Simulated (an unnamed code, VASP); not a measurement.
# Te2Au: VASP beside the unnamed code

Aim: how closely do two programs agree when they are given the same cell, functional and k mesh? Other levels of theory on this material are compared in a session of their own.

Program: the unnamed code. Level of theory: plane waves, with VASP 6.6.1 beside it; band structure at PBEsol. Results are calculated unless marked as measured.

### 1. Set-up

Symmetry: C2/m, No. 12, monoclinic system. The conventional cell has a = 7.195 Å, b = 4.415 Å, c = 5.070 Å, α = 90.00°, β = 90.04°, γ = 90.00°. Te has 3 Au at 2.67 to 2.98 Å nearest. Nearest to Au lie 6 Te at 2.67 to 2.98 Å. Farther neighbours and most contacts between anions are not listed.

Structure file:

```xyz
3
Lattice="3.5974 -2.2073 0.0000 3.5974 2.2073 0.0000 -0.0034 0.0000 5.0703" Properties=species:S:1:pos:R:3 pbc="T T T"
Te    4.9587    0.0000    1.4619
Te    2.2326    0.0000    3.6084
Au    0.0000    0.0000    0.0000
```

### 2. VASP: band structure, PBEsol

A single point gives forces, pressure and levels at one fixed geometry, so differences don't come from the geometry; what else differs is listed under the comparison.

Lines of VASP's logs that name or quote its potential files are left out.

File INCAR:

```
SYSTEM = Te2Au
PREC = Accurate
ENCUT = 400
EDIFF = 1E-06
NELM = 100
ISMEAR = -1
SIGMA = 0.05
LREAL = .FALSE.
ALGO = Normal
GGA = PS
NBANDS = 24
LASPH = .TRUE.
LORBIT = 11
LWAVE = .FALSE.
LCHARG = .FALSE.
KPAR = 4
```

File POSCAR:

```
Te2Au
1.0
    3.5973500000     -2.2073000000      0.0000000000
    3.5973500000      2.2073000000      0.0000000000
   -0.0033627501      0.0000000000      5.0702988849
Te Au
2 1
Direct
    0.6893500000      0.6893500000      0.2883300000
    0.3106500000      0.3106500000      0.7116700000
    0.0000000000      0.0000000000      0.0000000000
```

File KPOINTS:

```
Automatic mesh
0
Gamma
7 7 5
0 0 0
```

File KPOINTS_OPT:

```
Line mode
16
Line-mode
Reciprocal
  0.00000000   0.00000000   0.00000000 GAMMA
  0.49995845   0.49995845  -0.91170737 Y

  0.49995845   0.49995845  -0.91170737 Y
  0.08612977   0.08612977  -1.32256054 F

  0.08612977   0.08612977  -1.32256054 F
  0.50000000   0.50000000  -0.50000000 L

  0.50000000   0.50000000  -0.50000000 L
  0.65596520   0.34403480  -0.50000000 I

  0.34403480  -0.34403480   0.50000000 I1
  0.00000000   0.00000000   0.50000000 Z

  0.00000000   0.00000000   0.50000000 Z
  0.91378714   0.91378714   0.49914581 H

  0.91378714   0.91378714   0.49914581 H
  0.91387023   0.91387023   0.32256054 F1

  0.08621286  -0.91378714  -0.49914581 H1
  0.50004155  -0.49995845  -0.08829263 Y1

  0.50004155  -0.49995845  -0.08829263 Y1
  0.50000000  -0.50000000   0.00000000 X

  0.50000000  -0.50000000   0.00000000 X
  0.00000000   0.00000000   0.00000000 GAMMA

  0.00000000   0.00000000   0.00000000 GAMMA
  0.50000000   0.00000000  -0.50000000 N

  0.50000000   0.00000000   0.00000000 M
  0.00000000   0.00000000   0.00000000 GAMMA
```

Potentials, in the order of the species: Te and Au (PBE family, release 64).

Command:

```
$ mpirun -np 4 vasp_std
```

Numbers of over 12 decimals in the logs are rounded to 6 here.

What it wrote:

```text
[banner, memory and clock lines left out]
running    4 mpi-ranks, on    1 nodes
 distrk:  each k-point on    1 cores,    4 groups
 distr:  one band on    1 cores,    1 groups

 POSCAR found type information on POSCAR TeAu
 POSCAR found :  2 types and       3 ions
|                                                                             |
|               ----> ADVICE to this user running VASP <----                  |
|                                                                             |
|     You enforced a specific xc type in the INCAR file but a different       |
|     [... a line on the potential file left out ...]
|     I HOPE YOU KNOW WHAT YOU ARE DOING!                                     |
|                                                                             |

 LDA part: xc-table for (Slater+PW92), standard interpolation
 POSCAR, INCAR and KPOINTS ok, starting setup
 FFT: planning ... GRIDC
 FFT: planning ... GRID_SOFT
 FFT: planning ... GRID
 WAVECAR not read
 entering main loop
       N       E                     dE             d eps       ncg     rms          rms(c)
DAV:   1     0.871818384989E+02    0.87182E+02   -0.78449E+03  3568   0.637E+02
DAV:   2    -0.811241603581E+01   -0.95294E+02   -0.90958E+02  4240   0.149E+02
DAV:   3    -0.117740706112E+02   -0.36617E+01   -0.36374E+01  4392   0.277E+01
DAV:   4    -0.118196486238E+02   -0.45578E-01   -0.45574E-01  4040   0.351E+00
DAV:   5    -0.118206844410E+02   -0.10358E-02   -0.10358E-02  4456   0.491E-01    0.130E+01
DAV:   6    -0.112782682078E+02    0.54242E+00   -0.29919E+00  3792   0.137E+01    0.948E+00
DAV:   7    -0.112040898848E+02    0.74178E-01   -0.24620E-01  3624   0.421E+00    0.447E+00
DAV:   8    -0.111958342288E+02    0.82557E-02   -0.30983E-02  4296   0.815E-01    0.925E-01
DAV:   9    -0.111942018947E+02    0.16323E-02   -0.42808E-03  4024   0.529E-01    0.433E-01
DAV:  10    -0.111941096714E+02    0.92223E-04   -0.46758E-04  4184   0.105E-01    0.120E-01
DAV:  11    -0.111940600473E+02    0.49624E-04   -0.11694E-04  4048   0.852E-02    0.329E-02
DAV:  12    -0.111940598242E+02    0.22313E-06   -0.22512E-05  4296   0.261E-02    0.345E-02
DAV:  13    -0.111940598858E+02   -0.61604E-07   -0.60934E-07  2600   0.460E-03
   1 F= -.11194060E+02 E0= -.11187881E+02  d E =-.123578E-01
 Start KPOINTS_OPT (optional k-point list driver)
k-point batch [1-72\192]
       N       E                     dE             ncg
DAV:   1     0.984494386030E+04   -0.24565E+05     3536
DAV:   2     0.322603920003E+04   -0.66189E+04     4296
DAV:   3     0.298593974583E+04   -0.24010E+03     4224
DAV:   4     0.298271950098E+04   -0.32202E+01     4232
DAV:   5     0.298265256619E+04   -0.66935E-01     4320
DAV:   6     0.298265030582E+04   -0.22604E-02     4304
DAV:   7     0.298265022407E+04   -0.81752E-04     4160
DAV:   8     0.298265022106E+04   -0.30143E-05     3184
DAV:   9     0.298265022084E+04   -0.21110E-06     2856
[...]
k-point batch [145-192\192]
       N       E                     dE             ncg
DAV:   1     0.203620974829E+05   -0.89810E+04     2328
DAV:   2     0.158070770078E+05   -0.45550E+04     2824
DAV:   3     0.156308171547E+05   -0.17626E+03     2856
DAV:   4     0.156285369901E+05   -0.22802E+01     2688
DAV:   5     0.156284827280E+05   -0.54262E-01     2936
DAV:   6     0.156284809024E+05   -0.18256E-02     2672
DAV:   7     0.156284808413E+05   -0.61084E-04     2912
DAV:   8     0.156284808392E+05   -0.21446E-05     2040
DAV:   9     0.156284808390E+05   -0.17272E-06     1976
```

OUTCAR, selected parts (step 2):

```text
ion  position               nearest neighbor table
   1  0.689  0.689  0.288-   3 2.67   3 2.98   3 2.98   2 3.20   2 3.20   2 3.47
   2  0.311  0.311  0.712-   3 2.67   3 2.98   3 2.98   1 3.20   1 3.20   1 3.47
   3  0.000  0.000  0.000-   1 2.67   2 2.67   1 2.98   1 2.98   2 2.98   2 2.98

  LATTYP: Found a base centered monoclinic cell.
 ALAT       =     7.1947000000
 B/A-ratio  =     0.6135905597
 C/A-ratio  =     0.7047270908
 COS(beta)  =    -0.0006632251

 Subroutine GETGRP returns: Found  4 space group operations
 (whereof  4 operations were pure point group operations)

The static configuration has the point symmetry C_2h.

 Found     72 irreducible k-points:

   k-points           NKPTS =     72   k-points in BZ     NKDIM =     72   number of bands    NBANDS=     24

   dimension x,y,z NGX =    28 NGY =   28 NGZ =   36
   dimension x,y,z NGXF=    56 NGYF=   56 NGZF=   72

   ENCUT  =  400.0 eV  29.40 Ry    5.42 a.u.   6.88  6.88  8.27*2*pi/ulx,y,z

   NELECT =      23.0000    total number of electrons

 k-points in reciprocal lattice and weights: Automatic mesh
   0.00000000  0.00000000  0.00000000       0.004
   0.14285714 -0.00000000  0.00000000       0.016
   0.28571429  0.00000000  0.00000000       0.016
   0.42857143 -0.00000000  0.00000000       0.016
   0.14285714  0.14285714  0.00000000       0.008
   0.28571429  0.14285714  0.00000000       0.016
   0.42857143  0.14285714  0.00000000       0.016
  -0.42857143  0.14285714  0.00000000       0.016
  -0.28571429  0.14285714  0.00000000       0.016
[...]
-0.14285714 -0.28571429  0.40000000       0.016
  -0.14285714 -0.14285714  0.40000000       0.008

 average (electrostatic) potential at core
       1 -87.6255       2 -87.6255       3 -66.6870

 E-fermi :   7.1891

 k-point     1 :       0.0000    0.0000    0.0000
  band No.  band energies     occupation
    ...
      8       3.6798      2.00000
      9       6.1500      2.00000
     10       6.1897      2.00000
     11       7.1688      1.19942
     12       7.2083      0.81014
     13       7.9963      0.00000
     14       9.8015      0.00000
     15      10.1074      0.00000
     16      11.8750      0.00000
     17      14.1181      0.00000
    ...

 k-point     2 :       0.1429   -0.0000    0.0000
  band No.  band energies     occupation
    ...
      7       2.7787      2.00000
      8       3.5688      2.00000
      9       4.9448      2.00000
     10       5.6680      2.00000
     11       6.2226      2.00000
     12       7.9445      0.00000
     13       8.5907      0.00000
     14      10.3791      0.00000
     15      10.7315      0.00000
     16      11.9326      0.00000
    ...

 k-point     3 :       0.2857    0.0000    0.0000
  band No.  band energies     occupation
    ...
      7       2.8052      2.00000
      8       3.2047      2.00000
      9       4.2439      2.00000
     10       4.7299      2.00000
     11       5.1805      2.00000
     12       7.6914      0.00009
     13       8.5682      0.00000
     14      10.9395      0.00000
     15      11.4894      0.00000
     16      13.2788      0.00000
    ...

  Total       -0.4159779     -2.2938320     -0.9851896      0.0000000      0.0000000     -0.5010794
  in kB       -8.2770053    -45.6419913    -19.6030108      0.0000000      0.0000000     -9.9703288
  external PRESSURE =     -24.5073358 kB  Pullay stress =       0.0000000 kB

  energy-cutoff  :      400.00
  volume of cell :       80.52
      direct lattice vectors                 reciprocal lattice vectors
     3.597350000 -2.207300000  0.000000000     0.138991202 -0.226521089  0.000092182
     3.597350000  2.207300000  0.000000000     0.138991202  0.226521089  0.000092182
    -0.003362750  0.000000000  5.070298885     0.000000000  0.000000000  0.197227032

 POSITION                                       TOTAL-FORCE (eV/Angst)
 -----------------------------------------------------------------------------------
      4.95870      0.00000      1.46192        -0.117860      0.000000      0.057633
      2.23264      0.00000      3.60838         0.117860      0.000000     -0.057633
      0.00000      0.00000      0.00000        -0.000000      0.000000      0.000000
 -----------------------------------------------------------------------------------
    total drift:                               -0.000000      0.000000      0.000000

  FREE ENERGIE OF THE ION-ELECTRON SYSTEM (eV)
  ---------------------------------------------------
  free  energy   TOTEN  =       -11.1940598858 eV

  energy  without entropy=      -11.1817021209  energy(sigma->0) =      -11.18788100

 total charge
# of ion       s       p       d       tot
------------------------------------------
    1        1.420   1.797   0.053   3.270
    2        1.420   1.797   0.053   3.270
    3        0.612   0.372   8.682   9.666
--------------------------------------------------
tot          3.451   3.966   8.789  16.206

[... 3 further parts left out ...]
```

Spin-orbit coupling is off here; with elements this heavy it splits and shifts levels by tenths of an eV or more.

### 3. The unnamed code: band structure, PBEsol

The unnamed code runs on its default PAW (the set named soft_2) files.

The same cell, functional, mesh and smearing now go to the unnamed code, which takes its cutoff from its data sets.

File input.yaml:

```yaml
crystal:
  lattice:
    - [3.59735, -2.2073, 0.0]
    - [3.59735, 2.2073, 0.0]
    - [-0.0033627501, 0.0, 5.0702988849]
  atoms:
    - { symbol: Te, position: [0.68935, 0.68935, 0.28833] }
    - { symbol: Te, position: [0.31065, 0.31065, 0.71167] }
    - { symbol: Au, position: [0.0, 0.0, 0.0] }
hamiltonian:
  xc: pbesol
  pseudopotentials: { kind: paw }
kpoints:
  mp_grid: { grid: [7, 7, 5] }
  band_path:
    path:
      - [0.0, 0.0, 0.0]
      - [0.19998, 0.19998, -0.36468]
      - [0.4333, 0.4333, -0.79015]
      - [0.41719, 0.41719, -0.99388]
      - [0.22407, 0.22407, -1.18561]
      - [0.08613, 0.08613, -1.32256]
      - [0.27927, 0.27927, -0.9387]
      - [0.47241, 0.47241, -0.55484]
      - [0.54159, 0.45841, -0.5]
      - [0.61437, 0.38563, -0.5]
      - [0.3211, -0.3211, 0.5]
      - [0.16055, -0.16055, 0.5]
      - [0.0, 0.0, 0.5]
      - [0.3046, 0.3046, 0.49972]
      - [0.73103, 0.73103, 0.49932]
      - [0.9138, 0.9138, 0.4756]
      - [0.91384, 0.91384, 0.39319]
      - [0.91387, 0.91387, 0.32256]
      - [0.25174, -0.74826, -0.3348]
      - [0.44486, -0.55514, -0.14307]
      - [0.50003, -0.49997, -0.07063]
      - [0.50001, -0.49999, -0.02943]
      - [0.5, -0.5, 0.0]
      - [0.26667, -0.26667, 0.0]
      - [0.03333, -0.03333, 0.0]
      - [0.13333, 0.0, -0.13333]
      - [0.36667, 0.0, -0.36667]
      - [0.46667, 0.0, 0.0]
      - [0.23333, 0.0, 0.0]
      - [0.0, 0.0, 0.0]
    npoints: 1
scf:
  occupations: { method: fermi_dirac, width: 0.05 }
  n_extra_bands: 7
output:
  forces: true
  stress: true
  eigenvalues: true
  write_density: true
  write_potential: true
  elf: true
  volumetric_format: npy
```

Command:

```
$ dft run input.yaml --threads 2 --pin off --max-ram 4608MiB --backend cpu --events-out ev --progress --plain --runs-dir out
```

What it wrote:

```text
scf.n_extra_bands = 7 over 26 filled bands (N_el = 51.0): the run solves 33 bands
Engine: dft, aarch64-unknown-linux-gnu
Pseudopotentials: kind: paw
Pseudopotential: Te, paw, valence charge 16, recommended cutoff 420 eV (normal), Te.paw
Pseudopotential: Au, paw, valence charge 19, recommended cutoff 420 eV (normal), Au.paw
Functional definition: PBEsol
  exchange = pbesol_x
  correlation = pbesol_c
Crystal: 3 atoms, lattice volume = 80.521 Å³
Basis set: ecut = 420 eV, 1559 PW (Γ), exchange–correlation on 60×60×72 points (8 copies of the dense FFT grid, shifted against one another)
Bands: 33, of which v1, the nominal top of the filled ones, is band 26 counted from 1 (25 counted from 0)
Symmetry: 4 space group operations
Space group: C2/m (ITA 12), of the structure as read, at distance tolerance 4.3e-5 Å
k-points: 72 of 245
Non-local potential: Te, projectors of the file, l = 0: 2, l = 1: 2, l = 2: 2, l = 3: 2
Non-local potential: Au, projectors of the file, l = 0: 3, l = 1: 2, l = 2: 2, l = 3: 1
PAW form: soft (Blöchl's): semilocal exchange-correlation on the pseudo side does not see the compensation charge
PAW frozen core: Te, regenerated for the run's functional, and the local potential with it (the file was generated under x = pbe(κ = 0.804, μ = 0.219515), c = pbe(β = 0.066725))
PAW frozen core: Au, regenerated for the run's functional, and the local potential with it (the file was generated under x = pbe(κ = 0.804, μ = 0.219515), c = pbe(β = 0.066725))
PAW one-centre angular grid: Te, 590 points (default); XC on 64 Gauss nodes
PAW one-centre angular grid: Au, 590 points (default); XC on 64 Gauss nodes
Initial density: superposition of atomic densities (neutral atoms: chi_scale 0, normalization atom), corrected by the library's trained network
Initial wavefunctions: pseudopotential atomic-orbital guess
Functional: x = pbesol(κ = 0.804, μ = 0.123457), c = pbesol(β = 0.046)
SCF iter   1: F=—  HF=-26810.332626 eV  |F-HF|=—  |Δ(HF+E_count)|=         —  Δρ=3.55e-3  dr2=1.03e-2  ethr=1.77e-3  ⟨swp⟩=7.1  Hψ=10765  notcnv=0  defer=29
preconditioner: auto → LDOS  [metal: Δε(μ)=0.026 eV  Ē_g=10.307 eV  σ=0.050 eV  W_gap=0.13  n_scr=22 (ndim 8)  ℏωp=19.8 eV  f_vac=0.014  D(μ)=1.47/eV (n_scr^D=8)  β→1.0]
SCF iter   2: F=—  HF=-26810.330846 eV  |F-HF|=—  |Δ(HF+E_count)|=   1.78e-3  Δρ=2.16e-3  dr2=3.55e-3  ethr=2.03e-5  ⟨swp⟩=2.0  Hψ=5139  notcnv=0  defer=117
preconditioner: auto → Kerker (q_TF=auto, 2.528 Å⁻¹)  [metal: Δε(μ)=0.023 eV  Ē_g=10.334 eV  σ=0.050 eV  W_gap=0.11  n_scr=22 (ndim 8)  ℏωp=19.8 eV  f_vac=0.010  D(μ)=1.47/eV (n_scr^D=8)  β→0.5]
SCF iter   3: F=—  HF=-26810.329353 eV  |F-HF|=—  |Δ(HF+E_count)|=   1.49e-3  Δρ=4.98e-4  dr2=1.98e-4  ethr=6.96e-6  ⟨swp⟩=2.2  Hψ=3859  notcnv=0  defer=117
SCF iter   4: F=—  HF=-26810.329388 eV  |F-HF|=—  |Δ(HF+E_count)|=   3.54e-5  Δρ=1.48e-4  dr2=2.46e-5  ethr=3.88e-7  ⟨swp⟩=2.1  Hψ=3015  notcnv=0  defer=117
SCF iter   5: F=—  HF=-26810.329395 eV  |F-HF|=—  |Δ(HF+E_count)|=   6.83e-6  Δρ=4.99e-5  dr2=4.25e-6  ethr=4.82e-8  ⟨swp⟩=2.0  Hψ=2977  notcnv=0  defer=117
SCF iter   6: F=—  HF=-26810.329395 eV  |F-HF|=—  |Δ(HF+E_count)|=   1.98e-8  Δρ=1.77e-5  dr2=4.61e-7  ethr=8.33e-9  ⟨swp⟩=2.3  Hψ=3003  notcnv=0  defer=117
SCF iter   7: F=-26810.329395 eV  HF=-26810.329395 eV  |F-HF|=1.88e-8  |Δ(HF+E_count)|=   2.92e-9  Δρ=5.87e-6  dr2=5.63e-8  ethr=1.96e-10  ⟨swp⟩=14.6  Hψ=17624  notcnv=0
SCF 1 converged in 7 iterations: F = -26810.329395 eV  dr2 = 5.63e-8
  greatest PAW one-centre occupation: 1.001 electrons in one spin orbital (limit 2), on the Au atom at site 2 (counted from 0), in its partial waves of l = 0
NSCF: frozen V_eff on 30 k-points
SCF converged after 7 iterations
Free energy (F): -26810.329395 eV
Harris-Foulkes:  -26810.329395 eV  (|F-HF|=1.88e-8)
Internal energy: -26810.317002 eV  (E = F + TS)
E sigma→0 (E₀):  -26810.323199 eV
Entropy (-TS):   -0.012394 eV (-4.131 meV/atom)
Fermi energy:    11.921162 eV
--- Per-component energies (eV) ---
  E_band       = -814.238349
  E_kinetic    = 965.136276
  E_local      = -4727.753100  (includes V_loc(G=0)·N_el)
  E_nonlocal   = -539.706498
  E_hartree    = 2547.066682
  E_xc         = -473.272684
  E_vxc        = -482.853354  (∫ρ·V_xc dr)
  E_paw        = -18734.376419  (= ΣΔE_a)
  E_vpaw       = -1123.200163  (= ΣTr[D̂ρ^β])
  E_aug_tail   = 0.001050  (compensation charges beyond the density's cutoff)
  E_ewald      = -5848.471418
  E_core_change = 1.059109  (= ΣΔE_core)
  E_smearing   = -0.012394  (= −TS)
  E_closure    = -0.000000  (closes the sum)
  Σ components = -26810.329395   (vs F -26810.329395, Δ=0.00e0)
--- Forces (eV/Å), atoms counted from 1 ---
  atom   1  Te    -0.11760190    -0.00000000     0.05811952
  atom   2  Te     0.11760190     0.00000000    -0.05811952
  atom   3  Au     0.00000000     0.00000000     0.00000000
  max |Σ_I F_I| component: 6.31e-30 eV/Å
--- Stress (GPa, compression-positive) ---
       -0.762383      -0.000000      -0.997779
       -0.000000      -4.508640      -0.000000
       -0.997780      -0.000000      -1.902584
  P = ⅓ Tr σ = -2.3912 GPa (-23.912 kbar)
--- Band table (eV; the first three rows and the last of 72) ---
  k-point 0: bands = [... 22 lower, 10.8859, 10.9211, 11.8926, 11.9401, 12.7201, 14.5435, 14.8486, 16.6341, ... 3 higher]
  k-point 1: bands = [... 22 lower, 10.4630, 10.7487, 11.8011, 12.3686, 12.4812, 14.4847, 15.7171, 16.4753, ... 3 higher]
  k-point 2: bands = [... 22 lower, 10.0061, 10.3909, 10.5820, 12.9432, 12.9515, 15.4233, 16.2831, 16.3493, ... 3 higher]
  k-point 71: bands = [... 22 lower, 7.8403, 8.7373, 9.6378, 11.7236, 13.0859, 15.9876, 17.0740, 19.4538, ... 3 higher]
```

It took 8.1 s on 2 threads of Arm Neoverse V1, shared host; peak memory 0.44 GiB.

### 4. Comparison

Known differences besides the potentials themselves: the data sets hold 51 valence electrons in the unnamed code (default PAW (the set named soft_2) files) and 23 in VASP; the cutoff is 420 eV in the unnamed code and 400 eV in VASP; the unnamed code makes its cores anew for this functional, VASP keeps those of its PBE data sets. Total energies have different zeros and are not compared.

Both answers:

```csv
quantity,unnamed code,VASP,difference
pressure (GPa),-2.39,-2.45,+0.06
```

Forces (eV/Å; atoms numbered as in POSCAR):

```csv
atom,"unnamed code x, y, z","VASP x, y, z"
Te1,"-0.118, 0.000, 0.058","-0.118, 0.000, 0.058"
Te2,"0.118, 0.000, -0.058","0.118, 0.000, -0.058"
Au3,"0.000, 0.000, 0.000","0.000, 0.000, 0.000"
```

The forces differ by 0.3 meV/Å r.m.s., which is 0.4 % of the r.m.s. force of 0.06 eV/Å (both taken over all components). Levels from 3 eV below to 2 eV above the Fermi level differ by 4 meV r.m.s. and 10 meV at most; each VASP level is matched to the nearest of the unnamed code, which flatters the figure a little. The unnamed code's pressure holds a Pulay correction of 0.03 GPa; VASP's holds none.

### 5. Summary of results

```json
{"r.m.s. difference of levels near the Fermi level (band structure, PBEsol)": "4.1 meV"}
```

**Reading.** The r.m.s. difference of levels near the Fermi level is 4.1 meV (band structure, PBEsol), within the 80 meV picked in this series as the mark of a large difference. 4 further runs of this series are not shown here. Such differences can come from data sets, numerical settings and the points named under the comparisons, not from the functional's error against experiment.

[Lines on the potential files, build, host, timing and source positions are cut from VASP's logs without a mark.]

[Logs are printed without paths, hosts, clocks, repeated set-up lines and the standing remarks that a program may print on its own settings, such as how far it seeks lower states.]

[Hosts, paths, dates, database ids (printed as entryN), source tags and the programs' standing remarks are cut or masked in the printed files.]
